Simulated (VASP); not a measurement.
# Li5CO in VASP: relaxation of the atoms with PBEsol

Aim: the relaxation of the atoms of Li5CO with PBEsol.

All numbers are computed with VASP 6.6.1; they aren't measurements. Logs are shortened: lines on timing, memory, paths and dates and some standing lists are left out, and cuts for length are marked.

## Step 1: The cell of the first run

The cell holds a slab with vacuum, 7 atoms: a = 3.057 Å, b = 3.057 Å, c = 30.147 Å, α = 90.00°, β = 90.00°, γ = 120.00°.

## Step 2: Relaxation of the atoms, PBEsol

INCAR

```
SYSTEM = Li5CO
PREC = Accurate
ENCUT = 520
EDIFF = 1E-7
ISMEAR = 0
SIGMA = 0.1
LREAL = .FALSE.
LASPH = .TRUE.
NELM = 100
ALGO = Normal
ISIF = 2
LWAVE = .FALSE.
LCHARG = .FALSE.
LDIPOL = .TRUE.
IDIPOL = 3
DIPOL = 0.5 0.5 0.516
GGA = PS
IBRION = 2
NSW = 90
EDIFFG = -0.03
```

KPOINTS

```
Automatic mesh
0
G
  12 12 1
  0 0 0
```

POSCAR

```
Li5CO
1.0
    3.0569172096      0.0000000000      0.0000000000
   -1.5284586048      2.6473679608      0.0000000000
    0.0000000000      0.0000000000     30.1465768339
Li C O
5 1 1
Selective dynamics
Direct
    0.6666666667      0.3333333333      0.2819557274  F F F
    0.0000000000      0.0000000000      0.3648769373  F F F
    0.6666666667      0.3333333333      0.4461837932  T T T
    0.3333333333      0.6666666667      0.5272732171  T T T
    0.6666666667      0.3333333333      0.6053909548  T T T
    0.6666666667      0.3333333333      0.6750506051  T T T
    0.6666666667      0.3333333333      0.7131975565  T T T
```

Potentials or basis: VASP PAW PBE potentials, release 64 (Li_sv, C, O).

On the command line:

```console
> cat potpaw_PBE.64/Li_sv/POTCAR potpaw_PBE.64/C/POTCAR potpaw_PBE.64/O/POTCAR > POTCAR
> mpirun -np 1 vasp_std > vasp.out
```

OUTCAR:

```text
SYSTEM = Li5CO
   PREC = Accurate
   ENCUT = 520
   EDIFF = 1E-7
   ISMEAR = 0
   LREAL = .FALSE.
   LASPH = .TRUE.
   NELM = 100
   ISIF = 2
   GGA = PS
   IBRION = 2
   NSW = 90
   EDIFFG = -0.03

 ion  position               nearest neighbor table
   1  0.667  0.333  0.282-
   2  0.000  0.000  0.365-
   3  0.667  0.333  0.446-
   4  0.333  0.667  0.527-
   5  0.667  0.333  0.605-   6 2.10
   6  0.667  0.333  0.675-   7 1.15   5 2.10
   7  0.667  0.333  0.713-   6 1.15

  LATTYP: Found a hexagonal cell.
 ALAT       =     3.0569172096
 C/A-ratio  =     9.8617577013

  Lattice vectors:

 A1 = (   3.0569172096,   0.0000000000,   0.0000000000)
 A2 = (  -1.5284586048,   2.6473679608,   0.0000000000)
 A3 = (   0.0000000000,   0.0000000000,  30.1465768339)

Analysis of symmetry for initial positions (statically):
=====================================================================
 Subroutine PRICEL returns:
 Original cell was already a primitive cell.

 Routine SETGRP: Setting up the symmetry group for a
 hexagonal supercell.

 Subroutine GETGRP returns: Found  6 space group operations
 (whereof  6 operations were pure point group operations)
 out of a pool of 24 trial point group operations.

The static configuration has the point symmetry C_3v.

Analysis of symmetry for dynamics (positions and initial velocities):
=====================================================================
 Subroutine PRICEL returns:
 Original cell was already a primitive cell.

 Routine SETGRP: Setting up the symmetry group for a
 hexagonal supercell.

 Subroutine GETGRP returns: Found  6 space group operations
 (whereof  6 operations were pure point group operations)
 out of a pool of 24 trial point group operations.

The dynamic configuration has the point symmetry C_3v.

Analysis of constrained symmetry for selective dynamics:
=====================================================================
 Subroutine PRICEL returns:
 Original cell was already a primitive cell.

 Routine SETGRP: Setting up the symmetry group for a
 hexagonal supercell.

 Subroutine GETGRP returns: Found  6 space group operations
 (whereof  6 operations were pure point group operations)
 out of a pool of 24 trial point group operations.

The constrained configuration has the point symmetry C_3v.

 Subroutine INISYM returns: Found  6 space group operations
 (whereof  6 operations are pure point group operations),
 and found     1 'primitive' translations

----------------------------------------------------------------------------------------

                                     Primitive cell

  volume of cell :     243.9698

  direct lattice vectors                    reciprocal lattice vectors
     3.056917210  0.000000000  0.000000000     0.327126949  0.188866832  0.000000000
    -1.528458605  2.647367961  0.000000000     0.000000000  0.377733664  0.000000000
     0.000000000  0.000000000 30.146576834     0.000000000  0.000000000  0.033171262

  length of vectors
     3.056917210  3.056917210 30.146576834     0.377733664  0.377733664  0.033171262

  position of ions in fractional coordinates (direct lattice)
     0.666666667  0.333333333  0.281955727
     0.000000000  0.000000000  0.364876937
     0.666666667  0.333333333  0.446183793
     0.333333333  0.666666667  0.527273217
     0.666666667  0.333333333  0.605390955
     0.666666667  0.333333333  0.675050605
     0.666666667  0.333333333  0.713197556

  ion indices of the primitive-cell ions
   primitive index   ion index
                 1           1
                 2           2
                 3           3
                 4           4
                 5           5
                 6           6
                 7           7

----------------------------------------------------------------------------------------

 KPOINTS: Automatic mesh

Automatic generation of k-mesh.
 Grid dimensions read from file:
 generate k-points for:   12   12    1

 Generating k-lattice:

  Cartesian coordinates                     Fractional coordinates (reciprocal lattice)
     0.027260579  0.015738903  0.000000000     0.083333333  0.000000000  0.000000000
     0.000000000  0.031477805  0.000000000     0.000000000  0.083333333  0.000000000
     0.000000000  0.000000000  0.033171262     0.000000000  0.000000000  1.000000000

  Length of vectors
     0.031477805  0.031477805  0.033171262

  Shift w.r.t. Gamma in fractional coordinates (k-lattice)
     0.000000000  0.000000000  0.000000000

 Subroutine IBZKPT returns following result:
 ===========================================

 Found     19 irreducible k-points:

 Following reciprocal coordinates:
            Coordinates               Weight
  0.000000  0.000000  0.000000      1.000000
  0.083333  0.000000  0.000000      6.000000
  0.166667  0.000000  0.000000      6.000000
  0.250000 -0.000000  0.000000      6.000000
  0.333333 -0.000000  0.000000      6.000000
  0.416667  0.000000  0.000000      6.000000
[... 11 lines left out ...]
  0.333333  0.250000  0.000000     12.000000
  0.333333  0.333333  0.000000      2.000000
   k-points           NKPTS =     19   k-points in BZ     NKDIM =     19   number of bands    NBANDS=     16
   number of dos      NEDOS =    301   number of ions     NIONS =      7
   total plane-waves  NPLWV = 129024
   dimension x,y,z NGX =    24 NGY =   24 NGZ =  224
   dimension x,y,z NGXF=    48 NGYF=   48 NGZF=  448
   ions per type =               5   1   1
   NGX,Y,Z   is equivalent  to a cutoff of  13.05, 13.05, 12.35 a.u.
   NGXF,Y,Z  is equivalent  to a cutoff of  26.10, 26.10, 24.71 a.u.
 SYSTEM =  Li5CO
   PREC   = accura    normal or accurate (medium, high low for compatibility)
   ISTART =      0    job   : 0-new  1-cont  2-samecut
   ICHARG =      2    charge: 1-file 2-atom 10-const
   ISPIN  =      1    spin polarized calculation?
   LNONCOLLINEAR =      F non collinear calculations
   LSORBIT =      F    spin-orbit coupling
   LASPH  =      T    aspherical Exc in radial PAW
   ENCUT  =  520.0 eV  38.22 Ry    6.18 a.u.   5.68  5.68 56.05*2*pi/ulx,y,z
   NELM   =    100;   NELMIN=  2; NELMDL= -5     # of ELM steps
   EDIFF  = 0.1E-06   stopping-criterion for ELM
   LREAL  =      F    real-space projection
   EDIFFG = -.3E-01   stopping-criterion for IOM
   NSW    =     90    number of steps for IOM
   IBRION =      2    ionic relax: 0-MD 1-quasi-New 2-CG
   NFREE  =      1    steps in history (QN), initial steepest desc. (CG)
   ISIF   =      2    stress and relaxation
   ISYM   =      2    0-nonsym 1-usesym 2-fastsym
   POTIM  = 0.5000    time-step for ionic-motion
   TEBEG  =    0.0;   TEEND  =   0.0 temperature during run
   PSTRESS=    0.0 pullay stress
   NELECT =      25.0000    total number of electrons
   NUPDOWN=      -1.0000    fix difference up-down
   EMIN   =  10.00;   EMAX   =-10.00  energy-range for DOS
   EFERMI =   0.00;   METHOD = LEGACY
   ISMEAR =     0;   SIGMA  =   0.10  broadening in eV -4-tet -1-fermi 0-gaus
   EFERMI_NEDOS =   21; number of points for ismear=-14 and -15
   IALGO  =     38    algorithm
   IMIX   =      4    mixing-type and parameters
     AMIX     =   0.40;   BMIX     =  1.00
     AMIX_MAG =   1.60;   BMIX_MAG =  1.00
  volume/ion in A,a.u.               =      34.85       235.20
  Fermi-wavevector in a.u.,A,eV,Ry     =   0.766084  1.447688  7.985043  0.586884
  Thomas-Fermi vector in A             =   1.866345
   LORBIT       =      0    0 simple, 1 ext, 2 COOP (PROOUT), +10 PAW based schemes
   GGA     = PS    functional components
   LHFCALC =     F    Hartree Fock is set to
   AEXX    =    0.0000 exact exchange contribution
   IVDW    =     0    specifies the selected vdW correction
   LEPSILON=     F    determine dielectric tensor
   LRPA    =     F    only Hartree local field effects (RPA)
 conjugate gradient relaxation of ions
 non-spin polarized calculation
 Gauss-broadening in eV      SIGMA  =   0.10
  energy-cutoff  :      520.00
  volume of cell :      243.97
 maximum number of plane-waves:      6605
 NGX is ok and might be reduce to    24
   NGX = 11   NGY = 11   NGZ =113

 dipolmoment           0.000000      0.000000     -0.237621 electrons x Angstroem

--------------------------------------- Ionic step        1  -------------------------------------------

 number of electron      24.9999981 magnetization

 Free energy of the ion-electron system (eV)
  ---------------------------------------------------
  ext. energy  EPLUGINS =         0.00000000
  ---------------------------------------------------
  free energy    TOTEN  =       -25.06627517 eV

  energy without entropy =      -25.04346888  energy(sigma->0) =      -25.05487203

------------------------ aborting loop because EDIFF is reached ----------------------------------------

  FORCE on cell =-STRESS in cart. coord.  units (eV):
  Direction    XX          YY          ZZ          XY          YZ          ZX
  --------------------------------------------------------------------------------------
  -------------------------------------------------------------------------------------
  Total        0.4772640      0.4772640     -0.4966633      0.0000000     -0.0000000      0.0000000
  in kB        3.1342473      3.1342473     -3.2616449      0.0000000     -0.0000000      0.0000000
  external PRESSURE =       1.0022832 kB  Pullay stress =       0.0000000 kB
[... 104 lines left out ...]
  FREE ENERGIE OF THE ION-ELECTRON SYSTEM (eV)
  ---------------------------------------------------
  free  energy   TOTEN  =       -25.0684398917 eV

  energy  without entropy=      -25.0456188432  energy(sigma->0) =      -25.05702937

[... ionic steps 4 to 15 ...]

--------------------------------------- Ionic step       16  -------------------------------------------

 number of electron      24.9999982 magnetization

------------------------ aborting loop because EDIFF is reached ----------------------------------------

  FORCE on cell =-STRESS in cart. coord.  units (eV):
  Direction    XX          YY          ZZ          XY          YZ          ZX
  --------------------------------------------------------------------------------------
  -------------------------------------------------------------------------------------
  Total        0.3983716      0.3983716     -0.1890366      0.0000000      0.0000000      0.0000000
  in kB        2.6161518      2.6161518     -1.2414250      0.0000000      0.0000000      0.0000000
  external PRESSURE =       1.3302929 kB  Pullay stress =       0.0000000 kB
[... 67 lines left out ...]
  energy  without entropy=      -25.0685225668  energy(sigma->0) =      -25.07971274

--------------------------------------- Ionic step       18  -------------------------------------------

 number of electron      24.9999981 magnetization

 dipolmoment           0.000000      0.000000      0.098110 electrons x Angstroem

 Free energy of the ion-electron system (eV)
  ---------------------------------------------------
  ext. energy  EPLUGINS =         0.00000000
  ---------------------------------------------------
  free energy    TOTEN  =       -25.09094208 eV

  energy without entropy =      -25.06852806  energy(sigma->0) =      -25.07973507

 E-fermi :  -1.7513     XC(G=0):  -4.2108

 val. band max:       -1.7795622614   @ k =   0.3333   0.0833   0.0000
 cond. band min:      -1.7455141661   @ k =   0.2500  -0.0000   0.0000
 fundamental gap:      0.0340480953
 Fermi energy:        -1.7512856984

 k-point     1 :       0.0000    0.0000    0.0000
  band No.  band energies     occupation
      1     -48.0467      2.00000
      2     -47.5756      2.00000
      3     -47.5485      2.00000
      4     -47.5352      2.00000
      5     -47.1485      2.00000
      6     -26.2107      2.00000
[... 8 lines left out ...]
     15      -1.7833      1.34953
     16       1.1916      0.00000
[... 327 lines left out ...]
      2     -47.5601      2.00000
      3     -47.5323      2.00000
      4     -47.5234      2.00000
      5     -47.1339      2.00000
      6     -25.8870      2.00000
[... 8 lines left out ...]
     15       0.4574      0.00000
     16       0.5508      0.00000

------------------------ aborting loop because EDIFF is reached ----------------------------------------

 vacuum level on the upper side and lower side of the slab       (xc-potential included)         0.999        -1.172

  FORCE on cell =-STRESS in cart. coord.  units (eV):
  Direction    XX          YY          ZZ          XY          YZ          ZX
  --------------------------------------------------------------------------------------
  -------------------------------------------------------------------------------------
  Total        0.3966401      0.3966401     -0.0875310      0.0000000      0.0000000     -0.0000000
  in kB        2.6047813      2.6047813     -0.5748264      0.0000000      0.0000000     -0.0000000
  external PRESSURE =       1.5449120 kB  Pullay stress =       0.0000000 kB

 VOLUME and BASIS-vectors are now :
 -----------------------------------------------------------------------------
  energy-cutoff  :      520.00
  volume of cell :      243.97
      direct lattice vectors                 reciprocal lattice vectors
     3.056917210  0.000000000  0.000000000     0.327126949  0.188866832  0.000000000
    -1.528458605  2.647367961  0.000000000     0.000000000  0.377733664  0.000000000
     0.000000000  0.000000000 30.146576834     0.000000000  0.000000000  0.033171262
[... 13 lines left out ...]
  FREE ENERGIE OF THE ION-ELECTRON SYSTEM (eV)
  ---------------------------------------------------
  free  energy   TOTEN  =       -25.0909420833 eV

  energy  without entropy=      -25.0685280643  energy(sigma->0) =      -25.07973507

 reached required accuracy - stopping structural energy minimisation

 vacuum level on the upper side and lower side of the slab         3.658         1.451
```

Run time: 24 min. Hardware: 1 thread of Intel Xeon 8259CL, shared host; peak memory 0.4 GiB.

What came out:

```
Free energy               : -25.0909 eV
Energy gained by relaxing : 3.5 meV/atom
Ionic steps               : 18
Band gap on the k mesh    : zero (an odd number of electrons rules out a gap without spin polarisation)
```

Step by step:
```csv
step,energy change (eV),largest force on free atoms (eV/Å),pressure (GPa)
1,0.0000,0.5689,0.10
2,0.0500,3.4999,-0.82
3,-0.0022,0.4632,-0.07
4,-0.0132,0.3479,-0.01
5,-0.0228,0.1399,0.12
6,-0.0169,1.2203,0.44
7,-0.0229,0.0637,0.16
8,-0.0233,0.0557,0.15
9,-0.0240,0.0351,0.14
10,-0.0237,0.1069,0.12
11,-0.0241,0.0635,0.13
12,-0.0244,0.1461,0.10
13,-0.0244,0.1725,0.10
14,-0.0244,0.1612,0.10
15,-0.0245,0.1289,0.11
16,-0.0246,0.0718,0.13
17,-0.0246,0.0783,0.17
18,-0.0247,0.0125,0.15
```

Final structure:
```xyz
7
Lattice="3.0569 0.0000 0.0000 -1.5285 2.6474 0.0000 0.0000 0.0000 30.1466" Properties=species:S:1:pos:R:3 pbc="T T T"
Li    1.5285    0.8825    8.5000
Li    0.0000    0.0000   10.9998
Li    1.5285    0.8825   13.4089
Li    0.0000    1.7649   15.9277
Li    1.5285    0.8825   18.3255
C     1.5285    0.8825   20.3214
O     1.5285    0.8825   21.4739
```

Levels at points of the mesh, in eV from the Fermi level:
```
           k point  band 11  band 12  band 13  band 14  band 15  band 16
(0.00, 0.00, 0.00)    -3.36    -2.87    -2.06    -1.01    -0.03     2.94
(0.50, 0.00, 0.00)    -0.38     0.10     0.47     0.88     1.19     2.26
```

Caveat: the cutoff is under 1.25 times the usual one of these potentials, so pressure, stress and relaxed cells hold a basis-set (Pulay) error; the PAW data sets were made with another functional, which shifts forces and pressure a little.

The gap in the log of VASP goes by the Fermi energy; the results here count the filled bands.